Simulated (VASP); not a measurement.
# Na2HgSbBr6: convergence with the SCF threshold and plane-wave cutoff, part 4 of 5

Aim: find how far the SCF threshold and plane-wave cutoff must be pushed for Na2HgSbBr6, and what that costs. The atoms are off their equilibrium sites, so that forces can be compared too. The series runs use PBEsol, on a cell relaxed with PBE. The cell is invented: it takes the structure of a Materials Project entry for Cs2HgSbBr6 (space group 225 there), with some of its atoms replaced by other elements, volume scaled by an estimate. It may not be a known or stable phase.

VASP 6.6.1, plane waves and PAW; the level of theory is named at each step.

Still holding for the runs below: This run has no spin polarisation. Its electron count is odd, so without a moment it is a metal by construction. The k-mesh is coarse for a metal.

So far. Step 11 (Plane-wave cutoff: ENCUT = 160): The series starts at -1.9983 eV an atom and -35.04 GPa, after 13 cycles in 40 s. Step 12 (Plane-wave cutoff: ENCUT = 190): Against the run before the energy moves by -525.72 meV an atom and the pressure by +23.26 GPa, after 14 cycles in 48 s.

### Step 13. Plane-wave cutoff: ENCUT = 230

Level of this step: PBEsol; plane waves and PAW (Hg, Sb, Br, Na_pv); invented cell (VASP).

Contents of INCAR:

```
SYSTEM = Na2HgSbBr6
PREC = Accurate
ENCUT = 230
EDIFF = 1E-06
NELM = 100
ISMEAR = -1
SIGMA = 0.05
LREAL = .FALSE.
ALGO = Normal
GGA = PS
NBANDS = 46
LORBIT = 11
LWAVE = .FALSE.
LCHARG = .FALSE.
KPAR = 4
ISIF = 2
```

Contents of POSCAR:

```
Na2HgSbBr6
1.0
    0.0000000000      5.7165653479      5.7165653479
    5.7165653479      0.0000000000      5.7165653479
    5.7165653479      5.7165653479      0.0000000000
Hg Sb Br Na
1 1 6 2
Direct
    0.4972530000      0.5037360000      0.4994920000
    0.0056920000     -0.0070980000      0.0057850000
    0.7514780000      0.2467890000      0.2446980000
    0.2486050000      0.2443130000      0.7547410000
    0.2438450000      0.7513770000      0.7548550000
    0.2457120000      0.7583100000      0.2408920000
    0.7581910000      0.2381250000      0.7566080000
    0.7515100000      0.7516310000      0.2518470000
    0.7543440000      0.7449200000      0.7531220000
    0.2476620000      0.2475840000      0.2519960000
```

Contents of KPOINTS:

```
Automatic mesh
0
Gamma
4 4 4
0 0 0
```

The projector-augmented-wave data sets are Hg, Sb, Br and Na_pv (PBE family, release 64).

The run is started by

```console
mpirun -np 4 vasp_std
```

The program printed:

```text
[... set-up lines as in an earlier step ...]
 entering main loop
       N       E                     dE             d eps       ncg     rms          rms(c)
DAV:   1     0.406919519129E+03    0.40692E+03   -0.20514E+04  3608   0.723E+02
DAV:   2     0.108362421307E+02   -0.39608E+03   -0.38605E+03  4226   0.221E+02
DAV:   3    -0.268319418762E+02   -0.37668E+02   -0.37324E+02  3804   0.753E+01
DAV:   4    -0.276530778343E+02   -0.82114E+00   -0.81615E+00  3936   0.130E+01
[...]
DAV:  13    -0.262598219296E+02    0.56593E-05   -0.73801E-05  3692   0.360E-02    0.144E-02
DAV:  14    -0.262598219186E+02    0.10995E-07   -0.10863E-05  3654   0.139E-02    0.464E-03
DAV:  15    -0.262598221151E+02   -0.19649E-06   -0.11783E-06  2310   0.587E-03
   1 F= -.26259822E+02 E0= -.26244419E+02  d E =-.308072E-01
```

The job ended after 68 s (4 MPI ranks of AMD EPYC 7R43, shared host; peak memory 1.3 GiB; 4.5 min of CPU time).

OUTCAR, selected parts (step 13):

```text
  Total       -7.0452833     -6.0692468     -7.2993904     -0.0012690     -0.0345781      0.0056681
  in kB      -30.2115865    -26.0261462    -31.3012485     -0.0054416     -0.1482778      0.0243058
  external PRESSURE =     -29.1796604 kB  Pullay stress =       0.0000000 kB

 POSITION                                       TOTAL-FORCE (eV/Angst)
 -----------------------------------------------------------------------------------
      5.73502      5.69796      5.72222        -0.075582      0.159819     -0.048699
      5.70906      0.06561      5.70853         0.048056     -0.470288      0.011521
      2.80962      5.69471      5.70666        -0.128960      0.021325      0.017735
      5.71116      5.73569      2.81780         0.003242     -0.001602     -0.169208
      8.61047      5.70913      5.68925         0.165944      0.023520     -0.014255
      5.71200      2.78170      5.73956         0.005892      0.136827     -0.007026
      5.68646      8.65945      5.69551        -0.007045      0.077911      0.006153
      5.73645      5.73576      8.59280        -0.011142      0.032178      0.205951
      8.56365      8.61753      8.57064         0.005587      0.017031      0.003998
      2.85588      2.85633      2.83111        -0.005992      0.003279     -0.006169
 -----------------------------------------------------------------------------------
    total drift:                                0.000560     -0.003378      0.003824

  FREE ENERGIE OF THE ION-ELECTRON SYSTEM (eV)
  ---------------------------------------------------
  free  energy   TOTEN  =       -26.2598221151 eV

  energy  without entropy=      -26.2290149431  energy(sigma->0) =      -26.24441853

[... 1 part as in an earlier step ...]

[... 2 further parts left out ...]
[key lines of the parts left out:]
E-fermi :   0.7070
```

Against the run before the energy moves by -100.38 meV an atom and the pressure by +8.86 GPa, after 15 cycles in 68 s.

### Step 14. Plane-wave cutoff: ENCUT = 260

INCAR, as its differences from that of step 13:

```diff
@@ -2,3 +2,3 @@
 PREC = Accurate
-ENCUT = 230
+ENCUT = 260
 EDIFF = 1E-06
```

POSCAR is that of step 13.

KPOINTS is that of step 13.

The run is started by

```console
mpirun -np 4 vasp_std
```

The program printed:

```text
[... set-up lines as in an earlier step ...]
 entering main loop
       N       E                     dE             d eps       ncg     rms          rms(c)
DAV:   1     0.441202144937E+03    0.44120E+03   -0.21601E+04  3600   0.797E+02
DAV:   2     0.169337909585E+02   -0.42427E+03   -0.41296E+03  4220   0.235E+02
DAV:   3    -0.266771273502E+02   -0.43611E+02   -0.43195E+02  3842   0.844E+01
DAV:   4    -0.277583619356E+02   -0.10812E+01   -0.10751E+01  3930   0.155E+01
[...]
DAV:  13    -0.263788996681E+02    0.39554E-06   -0.71407E-05  3762   0.338E-02    0.164E-02
DAV:  14    -0.263788994570E+02    0.21113E-06   -0.10395E-05  3606   0.138E-02    0.383E-03
DAV:  15    -0.263788997279E+02   -0.27087E-06   -0.11003E-06  2328   0.606E-03
   1 F= -.26378900E+02 E0= -.26363497E+02  d E =-.308055E-01
```

Run time: 2 min. Hardware: 4 MPI ranks; peak memory 1.8 GiB; 7.8 min of CPU time.

Parts of OUTCAR (step 14):

```text
  Total       -3.6651060     -2.6933363     -3.9198229     -0.0013075     -0.0346854      0.0047704
  in kB      -15.7167087    -11.5495658    -16.8089860     -0.0056067     -0.1487382      0.0204565
  external PRESSURE =     -14.6917535 kB  Pullay stress =       0.0000000 kB

 POSITION                                       TOTAL-FORCE (eV/Angst)
 -----------------------------------------------------------------------------------
      5.73502      5.69796      5.72222        -0.075085      0.159188     -0.048186
      5.70906      0.06561      5.70853         0.048132     -0.469681      0.011833
      2.80962      5.69471      5.70666        -0.124365      0.020890      0.017852
      5.71116      5.73569      2.81780         0.003102     -0.002038     -0.163631
      8.61047      5.70913      5.68925         0.160684      0.023899     -0.013662
      5.71200      2.78170      5.73956         0.005936      0.140172     -0.006588
      5.68646      8.65945      5.69551        -0.006934      0.073734      0.006650
      5.73645      5.73576      8.59280        -0.011987      0.031280      0.200613
      8.56365      8.61753      8.57064         0.006689      0.019618      0.004653
      2.85588      2.85633      2.83111        -0.006173      0.002938     -0.009532
 -----------------------------------------------------------------------------------
    total drift:                               -0.000325     -0.001331      0.001346

  FREE ENERGIE OF THE ION-ELECTRON SYSTEM (eV)
  ---------------------------------------------------
  free  energy   TOTEN  =       -26.3788997279 eV

  energy  without entropy=      -26.3480942424  energy(sigma->0) =      -26.36349699

[... 1 part as in an earlier step ...]

[... 2 further parts left out ...]
[key lines of the parts left out:]
E-fermi :   0.7067
```

Against the run before the energy moves by -11.91 meV an atom and the pressure by +1.45 GPa, after 15 cycles in 2 min.

### Step 15. Plane-wave cutoff: ENCUT = 300

INCAR, as its differences from that of step 14:

```diff
@@ -2,3 +2,3 @@
 PREC = Accurate
-ENCUT = 260
+ENCUT = 300
 EDIFF = 1E-06
```

POSCAR is that of step 14.

KPOINTS is that of step 14.

The run is started by

```console
mpirun -np 4 vasp_std
```

The program printed:

```text
[... set-up lines as in an earlier step ...]
 entering main loop
       N       E                     dE             d eps       ncg     rms          rms(c)
DAV:   1     0.473698180852E+03    0.47370E+03   -0.23058E+04  3592   0.894E+02
DAV:   2     0.228080141352E+02   -0.45089E+03   -0.43780E+03  4176   0.249E+02
DAV:   3    -0.264916828471E+02   -0.49300E+02   -0.48840E+02  3914   0.926E+01
DAV:   4    -0.277544566296E+02   -0.12628E+01   -0.12549E+01  3910   0.175E+01
[...]
DAV:  13    -0.263845131616E+02   -0.24390E-06   -0.74114E-05  3812   0.337E-02    0.188E-02
DAV:  14    -0.263845126921E+02    0.46953E-06   -0.11798E-05  3432   0.154E-02    0.425E-03
DAV:  15    -0.263845130554E+02   -0.36326E-06   -0.14089E-06  2660   0.593E-03
   1 F= -.26384513E+02 E0= -.26369104E+02  d E =-.308179E-01
```

It took 2 min on 4 MPI ranks; peak memory 1.9 GiB; 8 min of CPU time.

From OUTCAR (step 15):

```text
  Total       -3.0144878     -2.0428345     -3.2693544     -0.0014826     -0.0349920      0.0046949
  in kB      -12.9267279     -8.7600836    -14.0196469     -0.0063576     -0.1500526      0.0201328
  external PRESSURE =     -11.9021528 kB  Pullay stress =       0.0000000 kB

 POSITION                                       TOTAL-FORCE (eV/Angst)
 -----------------------------------------------------------------------------------
      5.73502      5.69796      5.72222        -0.074871      0.158955     -0.048049
      5.70906      0.06561      5.70853         0.048132     -0.469016      0.011870
      2.80962      5.69471      5.70666        -0.124149      0.020910      0.017833
      5.71116      5.73569      2.81780         0.003091     -0.002006     -0.163273
      8.61047      5.70913      5.68925         0.160211      0.023940     -0.013642
      5.71200      2.78170      5.73956         0.005942      0.139845     -0.006581
      5.68646      8.65945      5.69551        -0.006916      0.073553      0.006638
      5.73645      5.73576      8.59280        -0.011952      0.031299      0.200073
      8.56365      8.61753      8.57064         0.006685      0.019547      0.004624
      2.85588      2.85633      2.83111        -0.006174      0.002972     -0.009492
 -----------------------------------------------------------------------------------
    total drift:                               -0.000326     -0.001293      0.001345

  FREE ENERGIE OF THE ION-ELECTRON SYSTEM (eV)
  ---------------------------------------------------
  free  energy   TOTEN  =       -26.3845130554 eV

  energy  without entropy=      -26.3536951988  energy(sigma->0) =      -26.36910413

[... 1 part as in an earlier step ...]

[... 2 further parts left out ...]
[key lines of the parts left out:]
E-fermi :   0.7067
```

Against the run before the energy moves by -0.56 meV an atom and the pressure by +0.28 GPa, after 15 cycles in 2 min.

### Step 16. Plane-wave cutoff: ENCUT = 340

INCAR, as its differences from that of step 15:

```diff
@@ -2,3 +2,3 @@
 PREC = Accurate
-ENCUT = 300
+ENCUT = 340
 EDIFF = 1E-06
```

POSCAR is that of step 15.

KPOINTS is that of step 15.

The run is started by

```console
mpirun -np 4 vasp_std
```

The program printed:

```text
[... set-up lines as in an earlier step ...]
 entering main loop
       N       E                     dE             d eps       ncg     rms          rms(c)
DAV:   1     0.504147360946E+03    0.50415E+03   -0.24455E+04  3584   0.982E+02
DAV:   2     0.280328848182E+02   -0.47611E+03   -0.46161E+03  4146   0.259E+02
DAV:   3    -0.261933988595E+02   -0.54226E+02   -0.53691E+02  3882   0.983E+01
DAV:   4    -0.277427983580E+02   -0.15494E+01   -0.15387E+01  3950   0.195E+01
[...]
DAV:  13    -0.263807583887E+02    0.27057E-05   -0.80465E-05  3818   0.354E-02    0.213E-02
DAV:  14    -0.263807572056E+02    0.11831E-05   -0.15112E-05  3544   0.182E-02    0.459E-03
DAV:  15    -0.263807576520E+02   -0.44645E-06   -0.22285E-06  3086   0.655E-03
   1 F= -.26380758E+02 E0= -.26365337E+02  d E =-.308409E-01
```

It took 2.7 min on 4 MPI ranks; peak memory 2.1 GiB; 11 min of CPU time.

Parts of OUTCAR (step 16):

```text
  Total       -3.0885815     -2.1175393     -3.3418298     -0.0019205     -0.0349396      0.0048481
  in kB      -13.2444562     -9.0804329    -14.3304356     -0.0082355     -0.1498280      0.0207898
  external PRESSURE =     -12.2184415 kB  Pullay stress =       0.0000000 kB

 POSITION                                       TOTAL-FORCE (eV/Angst)
 -----------------------------------------------------------------------------------
      5.73502      5.69796      5.72222        -0.075100      0.158875     -0.047824
      5.70906      0.06561      5.70853         0.047977     -0.468716      0.011951
      2.80962      5.69471      5.70666        -0.124084      0.021283      0.018225
      5.71116      5.73569      2.81780         0.003141     -0.002725     -0.163038
      8.61047      5.70913      5.68925         0.159614      0.023857     -0.013187
      5.71200      2.78170      5.73956         0.005929      0.140108     -0.006996
      5.68646      8.65945      5.69551        -0.006932      0.072934      0.006931
      5.73645      5.73576      8.59280        -0.011954      0.031113      0.199493
      8.56365      8.61753      8.57064         0.007361      0.020302      0.004990
      2.85588      2.85633      2.83111        -0.005953      0.002969     -0.010546
 -----------------------------------------------------------------------------------
    total drift:                                0.000533      0.001052      0.000017

  FREE ENERGIE OF THE ION-ELECTRON SYSTEM (eV)
  ---------------------------------------------------
  free  energy   TOTEN  =       -26.3807576520 eV

  energy  without entropy=      -26.3499168008  energy(sigma->0) =      -26.36533723

[... 1 part as in an earlier step ...]

[... 2 further parts left out ...]
[key lines of the parts left out:]
E-fermi :   0.7075
```

Against the run before the energy moves by +0.38 meV an atom and the pressure by -0.03 GPa, after 15 cycles in 2.7 min.

### Step 17. Plane-wave cutoff: ENCUT = 420

INCAR, as its differences from that of step 16:

```diff
@@ -2,3 +2,3 @@
 PREC = Accurate
-ENCUT = 340
+ENCUT = 420
 EDIFF = 1E-06
```

POSCAR is that of step 16.

KPOINTS is that of step 16.

The run is started by

```console
mpirun -np 4 vasp_std
```

The program printed:

```text
[... set-up lines as in an earlier step ...]
 entering main loop
       N       E                     dE             d eps       ncg     rms          rms(c)
DAV:   1     0.549477647180E+03    0.54948E+03   -0.27071E+04  3488   0.115E+03
DAV:   2     0.352087159272E+02   -0.51427E+03   -0.49772E+03  4122   0.279E+02
DAV:   3    -0.259696428570E+02   -0.61178E+02   -0.60552E+02  3962   0.105E+02
DAV:   4    -0.277398775722E+02   -0.17702E+01   -0.17584E+01  3880   0.211E+01
[...]
DAV:  13    -0.263873386133E+02    0.24075E-05   -0.77945E-05  3818   0.352E-02    0.215E-02
DAV:  14    -0.263873373169E+02    0.12964E-05   -0.15198E-05  3488   0.186E-02    0.484E-03
DAV:  15    -0.263873377624E+02   -0.44553E-06   -0.25335E-06  3172   0.705E-03
   1 F= -.26387338E+02 E0= -.26371909E+02  d E =-.308569E-01
```

Run time: 3.5 min. Hardware: 4 MPI ranks; peak memory 2.6 GiB.

From OUTCAR (step 17):

```text
  Total       -3.0279562     -2.0580719     -3.2822535     -0.0024298     -0.0351068      0.0046517
  in kB      -12.9844828     -8.8254248    -14.0749606     -0.0104193     -0.1505449      0.0199474
  external PRESSURE =     -11.9616227 kB  Pullay stress =       0.0000000 kB

 POSITION                                       TOTAL-FORCE (eV/Angst)
 -----------------------------------------------------------------------------------
      5.73502      5.69796      5.72222        -0.074636      0.158761     -0.047715
      5.70906      0.06561      5.70853         0.048126     -0.468393      0.011923
      2.80962      5.69471      5.70666        -0.123490      0.021016      0.017863
      5.71116      5.73569      2.81780         0.003027     -0.002148     -0.162434
      8.61047      5.70913      5.68925         0.159147      0.023911     -0.013352
      5.71200      2.78170      5.73956         0.005833      0.140196     -0.006893
      5.68646      8.65945      5.69551        -0.006709      0.072831      0.006709
      5.73645      5.73576      8.59280        -0.011782      0.031322      0.199079
      8.56365      8.61753      8.57064         0.006387      0.019439      0.004349
      2.85588      2.85633      2.83111        -0.005904      0.003064     -0.009527
 -----------------------------------------------------------------------------------
    total drift:                               -0.000467     -0.000609      0.000738

  FREE ENERGIE OF THE ION-ELECTRON SYSTEM (eV)
  ---------------------------------------------------
  free  energy   TOTEN  =       -26.3873377624 eV

  energy  without entropy=      -26.3564808872  energy(sigma->0) =      -26.37190932

[... 1 part as in an earlier step ...]

[... 2 further parts left out ...]
[key lines of the parts left out:]
E-fermi :   0.7081
```

Against the run before the energy moves by -0.66 meV an atom and the pressure by +0.03 GPa, after 15 cycles in 3.5 min.

[end of part 4 of 5]

[Lines on the potential files, build, host, timing and source positions are cut from VASP's logs without a mark.]

[Logs are printed without paths, hosts, clocks, repeated set-up lines and the standing remarks that a program may print on its own settings, such as how far it seeks lower states.]

[Hosts, paths, dates, database ids (printed as entryN), source tags and the programs' standing remarks are cut or masked in the printed files.]

[A measured line is paired with the nearest computed mode of its activity, which favours agreement.]

[In band tables of VASP the shares of atoms and orbitals are scaled to a sum of 1 inside the atoms' spheres.]
